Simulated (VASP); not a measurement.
# Si (P6/mmm) in VASP: further runs, part 2 of 2

VASP 6.6.1. Earlier steps stand in the parts before.

### 3 Single point, PBEsol

This run uses another cell than the first one, of 12.42 Å³/atom, 1.029 times its volume.

INCAR

```
SYSTEM = Si
PREC     = Accurate       ! precision mode
ENCUT    = 500            ! plane-wave cutoff, eV
EDIFF    = 1E-6           ! SCF threshold, eV
ISMEAR   = -1             ! smearing method
SIGMA    = 0.15           ! smearing width, eV
LREAL    = .FALSE.        ! projectors in reciprocal space
LASPH    = .TRUE.         ! aspherical terms in the spheres
NELM     = 120            ! most SCF steps
ALGO     = Normal         ! electronic algorithm
ISIF     = 2              ! what is computed and relaxed
LWAVE    = .FALSE.        ! write WAVECAR
LCHARG   = .FALSE.        ! write CHGCAR
GGA      = PS             ! functional
NBANDS   = 8              ! bands
GGA_COMPAT= .FALSE.
```

KPOINTS

```
Automatic mesh
0
G
  15 15 14
  0 0 0
```

POSCAR

```
Si
1.0
    2.4812523591      0.0000000000      0.0000000000
   -1.2406261796      2.1488273844      0.0000000000
    0.0000000000      0.0000000000      2.3300403040
Si
1
Direct
    0.0000000000      0.0000000000      0.0000000000
```

Potentials or basis: VASP PAW PBE potentials, release 64 (Si).

On the command line:

```
cat potpaw_PBE.64/Si/POTCAR > POTCAR
mpirun -np 1 vasp_std > vasp.out
```

OUTCAR:

```text
SYSTEM = Si
   PREC = Accurate
   ENCUT = 500
   EDIFF = 1E-6
   ISMEAR = -1
   LREAL = .FALSE.
   LASPH = .TRUE.
   NELM = 120
   ISIF = 2
   GGA = PS

 ion  position               nearest neighbor table
   1  0.000  0.000  0.000-

  LATTYP: Found a hexagonal cell.
 ALAT       =     2.4812523591
 C/A-ratio  =     0.9390581718

  Lattice vectors:

 A1 = (   2.4812523591,   0.0000000000,   0.0000000000)
 A2 = (  -1.2406261796,   2.1488273844,   0.0000000000)
 A3 = (   0.0000000000,   0.0000000000,   2.3300403040)

Analysis of symmetry for initial positions (statically):
=====================================================================
 Subroutine PRICEL returns:
 Original cell was already a primitive cell.

 Routine SETGRP: Setting up the symmetry group for a
 hexagonal supercell.

 Subroutine GETGRP returns: Found 24 space group operations
 (whereof 24 operations were pure point group operations)
 out of a pool of 24 trial point group operations.

The static configuration has the point symmetry D_6h.

Analysis of symmetry for dynamics (positions and initial velocities):
=====================================================================
 Subroutine PRICEL returns:
 Original cell was already a primitive cell.

 Routine SETGRP: Setting up the symmetry group for a
 hexagonal supercell.

 Subroutine GETGRP returns: Found 24 space group operations
 (whereof 24 operations were pure point group operations)
 out of a pool of 24 trial point group operations.

The dynamic configuration has the point symmetry D_6h.

 Subroutine INISYM returns: Found 24 space group operations
 (whereof 24 operations are pure point group operations),
 and found     1 'primitive' translations

----------------------------------------------------------------------------------------

                                     Primitive cell

  volume of cell :      12.4233

  direct lattice vectors                    reciprocal lattice vectors
     2.481252359  0.000000000  0.000000000     0.403022287  0.232685047  0.000000000
    -1.240626180  2.148827384  0.000000000     0.000000000  0.465370093  0.000000000
     0.000000000  0.000000000  2.330040304     0.000000000  0.000000000  0.429177126

  length of vectors
     2.481252359  2.481252193  2.330040304     0.465370062  0.465370093  0.429177126

  position of ions in fractional coordinates (direct lattice)
     0.000000000  0.000000000  0.000000000

  ion indices of the primitive-cell ions
   primitive index   ion index
                 1           1

----------------------------------------------------------------------------------------

 KPOINTS: Automatic mesh

Automatic generation of k-mesh.
 Grid dimensions read from file:
 generate k-points for:   15   15   14

 Generating k-lattice:

  Cartesian coordinates                     Fractional coordinates (reciprocal lattice)
     0.026868152  0.015512336  0.000000000     0.066666667  0.000000000  0.000000000
     0.000000000  0.031024673  0.000000000     0.000000000  0.066666667  0.000000000
     0.000000000  0.000000000  0.030655509     0.000000000  0.000000000  0.071428571

  Length of vectors
     0.031024671  0.031024673  0.030655509

  Shift w.r.t. Gamma in fractional coordinates (k-lattice)
     0.000000000  0.000000000  0.000000000

 Subroutine IBZKPT returns following result:
 ===========================================

 Found    216 irreducible k-points:

 Following reciprocal coordinates:
            Coordinates               Weight
  0.000000  0.000000  0.000000      1.000000
  0.066667  0.000000  0.000000      6.000000
  0.133333  0.000000  0.000000      6.000000
  0.200000  0.000000  0.000000      6.000000
  0.266667  0.000000  0.000000      6.000000
  0.333333  0.000000  0.000000      6.000000
[... 16 lines left out ...]
  0.333333  0.200000  0.000000     12.000000
  0.400000  0.200000  0.000000      6.000000
 [... further k-points ...]
   k-points           NKPTS =    216   k-points in BZ     NKDIM =    216   number of bands    NBANDS=      8
   number of dos      NEDOS =    301   number of ions     NIONS =      1
   total plane-waves  NPLWV =   5832
   dimension x,y,z NGX =    18 NGY =   18 NGZ =   18
   dimension x,y,z NGXF=    36 NGYF=   36 NGZF=   36
   ions per type =               1
   NGX,Y,Z   is equivalent  to a cutoff of  12.06, 12.06, 12.84 a.u.
   NGXF,Y,Z  is equivalent  to a cutoff of  24.12, 24.12, 25.69 a.u.
 SYSTEM =  Si
   PREC   = accura    normal or accurate (medium, high low for compatibility)
   ISTART =      0    job   : 0-new  1-cont  2-samecut
   ICHARG =      2    charge: 1-file 2-atom 10-const
   ISPIN  =      1    spin polarized calculation?
   LNONCOLLINEAR =      F non collinear calculations
   LSORBIT =      F    spin-orbit coupling
   LASPH  =      T    aspherical Exc in radial PAW
   ENCUT  =  500.0 eV  36.75 Ry    6.06 a.u.   4.52  4.52  4.25*2*pi/ulx,y,z
   NELM   =    120;   NELMIN=  2; NELMDL= -5     # of ELM steps
   EDIFF  = 0.1E-05   stopping-criterion for ELM
   LREAL  =      F    real-space projection
   EDIFFG = 0.1E-04   stopping-criterion for IOM
   NSW    =      0    number of steps for IOM
   IBRION =     -1    ionic relax: 0-MD 1-quasi-New 2-CG
   NFREE  =      0    steps in history (QN), initial steepest desc. (CG)
   ISIF   =      2    stress and relaxation
   ISYM   =      2    0-nonsym 1-usesym 2-fastsym
   POTIM  = 0.5000    time-step for ionic-motion
   TEBEG  =    0.0;   TEEND  =   0.0 temperature during run
   PSTRESS=    0.0 pullay stress
   NELECT =       4.0000    total number of electrons
   NUPDOWN=      -1.0000    fix difference up-down
   EMIN   =  10.00;   EMAX   =-10.00  energy-range for DOS
   EFERMI =   0.00;   METHOD = LEGACY
   ISMEAR =    -1;   SIGMA  =   0.15  broadening in eV -4-tet -1-fermi 0-gaus
   EFERMI_NEDOS =   21; number of points for ismear=-14 and -15
   IALGO  =     38    algorithm
   IMIX   =      4    mixing-type and parameters
     AMIX     =   0.40;   BMIX     =  1.00
     AMIX_MAG =   1.60;   BMIX_MAG =  1.00
  volume/ion in A,a.u.               =      12.42        83.84
  Fermi-wavevector in a.u.,A,eV,Ry     =   1.122060  2.120386 17.129998  1.259019
  Thomas-Fermi vector in A             =   2.258718
   LORBIT       =      0    0 simple, 1 ext, 2 COOP (PROOUT), +10 PAW based schemes
   GGA     = PS    functional components
   LHFCALC =     F    Hartree Fock is set to
   AEXX    =    0.0000 exact exchange contribution
   IVDW    =     0    specifies the selected vdW correction
   LEPSILON=     F    determine dielectric tensor
   LRPA    =     F    only Hartree local field effects (RPA)
 non-spin polarized calculation
  energy-cutoff  :      500.00
  volume of cell :       12.42
 maximum number of plane-waves:       332
 NGX is ok and might be reduce to    18
   NGX =  9   NGY =  9   NGZ =  9

 number of electron       4.0000000 magnetization

 Free energy of the ion-electron system (eV)
  ---------------------------------------------------
  ext. energy  EPLUGINS =         0.00000000
  ---------------------------------------------------
  free energy    TOTEN  =        -5.37793453 eV

  energy without entropy =       -5.35364018  energy(sigma->0) =       -5.36578736

 E-fermi :  11.9556     XC(G=0): -11.8119

 val. band max:       11.8784703013   @ k =   0.0000   0.0000   0.2143
 cond. band min:      11.9719743378   @ k =   0.4000   0.1333   0.4286
 fundamental gap:      0.0935040365
 Fermi energy:        11.9555649634

 k-point     1 :       0.0000    0.0000    0.0000
  band No.  band energies     occupation
      1      -3.7682      2.00000
      2      19.6067      0.00000
      3      21.2505      0.00000
      4      24.1887      0.00000
      5      24.1887      0.00000
      6      24.8691      0.00000
      7      24.8691      0.00000
      8      30.6023      0.00000

 k-point     2 :       0.0667    0.0000    0.0000
  band No.  band energies     occupation
      1      -3.6285      2.00000
      2      19.2591      0.00000
      3      21.3660      0.00000
      4      22.4441      0.00000
      5      22.8415      0.00000
      6      25.4981      0.00000
      7      26.4542      0.00000
      8      32.1004      0.00000
[... 221 lines left out ...]
 k-point    23 :       0.3333    0.2000    0.0000
  band No.  band energies     occupation
      1       2.9456      2.00000
      2       6.9332      2.00000
      3      10.8262      1.99893
      4      26.0971      0.00000
      5      26.8192      0.00000
      6      30.3357      0.00000
      7      30.9562      0.00000
      8      33.9933      0.00000

 k-point    24 :       0.4000    0.2000    0.0000
  band No.  band energies     occupation
      1       4.7516      2.00000
      2       4.8859      2.00000
      3      10.6991      1.99954
      4      26.2027      0.00000
      5      27.9080      0.00000
      6      29.0838      0.00000
      7      32.0500      0.00000
      8      33.2859      0.00000

 [... further k-points ...]
[... 5 lines left out ...]
  --------------------------------------------------------------------------------------
  -------------------------------------------------------------------------------------
  Total        2.2826619      2.2826615      2.3397779     -0.0000000      0.0000000      0.0000000
  in kB      294.3854075    294.3853550    301.7514171     -0.0000000      0.0000000      0.0000000
  external PRESSURE =     296.8407265 kB  Pullay stress =       0.0000000 kB

 VOLUME and BASIS-vectors are now :
 -----------------------------------------------------------------------------
  energy-cutoff  :      500.00
  volume of cell :       12.42
      direct lattice vectors                 reciprocal lattice vectors
     2.481252359  0.000000000  0.000000000     0.403022287  0.232685047  0.000000000
    -1.240626180  2.148827384  0.000000000     0.000000000  0.465370093  0.000000000
     0.000000000  0.000000000  2.330040304     0.000000000  0.000000000  0.429177126

 POSITION                                       TOTAL-FORCE (eV/Angst)
 -----------------------------------------------------------------------------------
      0.00000      0.00000      0.00000         0.000000      0.000000      0.000000
 -----------------------------------------------------------------------------------
    total drift:                                0.000000      0.000000      0.000000

  FREE ENERGIE OF THE ION-ELECTRON SYSTEM (eV)
  ---------------------------------------------------
  free  energy   TOTEN  =        -5.3779345340 eV

  energy  without entropy=       -5.3536401777  energy(sigma->0) =       -5.36578736
```

Wall time 20 s (1 thread of Intel Xeon 8259CL, shared host); peak memory 0.13 GiB.

What came out:

| Item | Value |
| --- | --- |
| Free energy | -5.3779 eV |
| Pressure | 29.7 GPa |
| Band gap on the k mesh | zero (band 2 reaches 19.61 eV, above the bottom of band 3 at 6.46 eV) |

Caveat: the PAW data sets were made with another functional, which shifts forces and pressure a little.

### 4 Single point, PBEsol

This run uses another cell than the first one, of 12.77 Å³/atom, 1.058 times its volume.

INCAR

```
PREC = Accurate ; ENCUT = 500
EDIFF = 1E-6 ; ISMEAR = -1
SIGMA = 0.15 ; LREAL = F
LASPH = T ; NELM = 120
ALGO = Normal ; ISIF = 2
LWAVE = F ; LCHARG = F
GGA = PS ; NBANDS = 8
GGA_COMPAT = F
```

KPOINTS

```
regular mesh
0
Gamma
  15 15 14
```

POSCAR

```
Si
1.0
    2.5043351020      0.0000000000      0.0000000000
   -1.2521675510      2.1688176243      0.0000000000
    0.0000000000      0.0000000000      2.3517163423
Si
1
Direct
    0.0000000000      0.0000000000      0.0000000000
```

Potentials or basis: VASP PAW PBE potentials, release 64 (Si).

On the command line:

```
cat potpaw_PBE.64/Si/POTCAR > POTCAR
mpirun -np 1 vasp_std > vasp.out
```

OUTCAR:

```text
PREC = Accurate
   ENCUT = 500
   EDIFF = 1E-6
   ISMEAR = -1
   LREAL = F
   LASPH = T
   NELM = 120
   ISIF = 2
   GGA = PS

 ion  position               nearest neighbor table
   1  0.000  0.000  0.000-

  LATTYP: Found a hexagonal cell.
 ALAT       =     2.5043351020
 C/A-ratio  =     0.9390581717

  Lattice vectors:

 A1 = (   2.5043351020,   0.0000000000,   0.0000000000)
 A2 = (  -1.2521675510,   2.1688176243,   0.0000000000)
 A3 = (   0.0000000000,   0.0000000000,   2.3517163423)

[... 431 lines left out ...]
 k-point    24 :       0.4000    0.2000    0.0000
  band No.  band energies     occupation
      1       4.4122      2.00000
      2       4.6590      2.00000
      3      10.3223      1.99943
      4      25.6022      0.00000
      5      27.0589      0.00000
      6      28.4796      0.00000
      7      31.2348      0.00000
      8      32.6011      0.00000

 [... further k-points ...]
[... 5 lines left out ...]
  --------------------------------------------------------------------------------------
  -------------------------------------------------------------------------------------
  Total        1.8780376      1.8780373      1.8688647      0.0000000      0.0000000      0.0000000
  in kB      235.5670045    235.5669625    234.4164187      0.0000000      0.0000000      0.0000000
  external PRESSURE =     235.1834619 kB  Pullay stress =       0.0000000 kB

 VOLUME and BASIS-vectors are now :
 -----------------------------------------------------------------------------
  energy-cutoff  :      500.00
  volume of cell :       12.77
      direct lattice vectors                 reciprocal lattice vectors
     2.504335102  0.000000000  0.000000000     0.399307584  0.230540362  0.000000000
    -1.252167551  2.168817624  0.000000000     0.000000000  0.461080724  0.000000000
     0.000000000  0.000000000  2.351716342     0.000000000  0.000000000  0.425221351

 POSITION                                       TOTAL-FORCE (eV/Angst)
 -----------------------------------------------------------------------------------
      0.00000      0.00000      0.00000         0.000000      0.000000      0.000000
 -----------------------------------------------------------------------------------
    total drift:                                0.000000      0.000000      0.000000

  FREE ENERGIE OF THE ION-ELECTRON SYSTEM (eV)
  ---------------------------------------------------
  free  energy   TOTEN  =        -5.4359128802 eV

  energy  without entropy=       -5.4114473819  energy(sigma->0) =       -5.42368013
```

OSZICAR:

```text
N       E                     dE             d eps       ncg     rms          rms(c)
DAV:   1    -0.288851798501E+01   -0.28885E+01   -0.18415E+03  3872   0.375E+02
DAV:   2    -0.544430580761E+01   -0.25558E+01   -0.24355E+01  5032   0.309E+01
DAV:   3    -0.545786602957E+01   -0.13560E-01   -0.13548E-01  4072   0.231E+00
DAV:   4    -0.545787705787E+01   -0.11028E-04   -0.11029E-04  5488   0.706E-02
DAV:   5    -0.545787706095E+01   -0.30819E-08   -0.30486E-08  4104   0.643E-04    0.394E+00
DAV:   6    -0.544422321584E+01    0.13654E-01   -0.18572E-03  4160   0.205E-01    0.225E+00
DAV:   7    -0.543597346714E+01    0.82497E-02   -0.38027E-03  4048   0.306E-01    0.155E-01
DAV:   8    -0.543591545689E+01    0.58010E-04   -0.17612E-04  4408   0.714E-02    0.194E-02
DAV:   9    -0.543591318549E+01    0.22714E-05   -0.55946E-06  4616   0.160E-02    0.124E-02
DAV:  10    -0.543591288016E+01    0.30533E-06   -0.73354E-07  2528   0.426E-03
   1 F= -.54359129E+01 E0= -.54236801E+01  d E =-.244655E-01
```

stdout:

```text
POSCAR found type information on POSCAR Si
 POSCAR found :  1 types and       1 ions
 scaLAPACK will be used
 -----------------------------------------------------------------------------
|                                                                             |
|                                                                             |
|     You enforced a specific xc type in the INCAR file but a different       |
|     I HOPE YOU KNOW WHAT YOU ARE DOING!                                     |
|                                                                             |
 -----------------------------------------------------------------------------

 LDA part: xc-table for (Slater+PW92), standard interpolation
 POSCAR, INCAR and KPOINTS ok, starting setup
 FFT: planning ... GRIDC
 FFT: planning ... GRID_SOFT
 FFT: planning ... GRID
 WAVECAR not read
 entering main loop
```

Run time: 20 s. Hardware: 1 thread of Intel Xeon 8259CL, shared host; peak memory 0.13 GiB.

What came out:

```yaml
Free_energy: -5.4359 eV
Pressure: 23.5 GPa
Band_gap_on_the_k_mesh: zero (band 2 reaches 19.18 eV, above the bottom of band 3 at 6.21 eV)
```

Levels at points of the mesh, in eV from the Fermi level:
```csv
k point,band 1,band 2,band 3,band 4,band 5,band 6
"(0.00, 0.00, 0.00)",-15.44,7.64,9.08,11.90,11.90,12.80
"(0.00, 0.00, 0.50)",-9.77,-8.24,15.93,15.93,16.35,16.35
```

Caveat: the PAW data sets were made with another functional, which shifts forces and pressure a little.

### 5 Overview

| cell | gap on the mesh (eV) | pressure (GPa) |
| --- | --- | --- |
| a = 2.458, b = 2.458, c = 2.308 Å, angles 90.0, 90.0, 120.0°, 1 atom | none | 36.7 |
| a = 2.481, b = 2.481, c = 2.330 Å, angles 90.0, 90.0, 120.0°, 1 atom | none | 29.7 |
| a = 2.504, b = 2.504, c = 2.352 Å, angles 90.0, 90.0, 120.0°, 1 atom | none | 23.5 |

Alike in all rows: task single point; level PBEsol; potentials or basis VASP PAW PBE potentials, release 64 (Si); no spin polarisation; k mesh 15 × 15 × 14; cutoff (eV) 500; smearing fermi-dirac 0.15 eV.

Caveats: the PAW data sets were made with another functional, which shifts forces and pressure a little.

Total energies depend on the potentials used, so only differences within one code and one set of settings carry meaning.
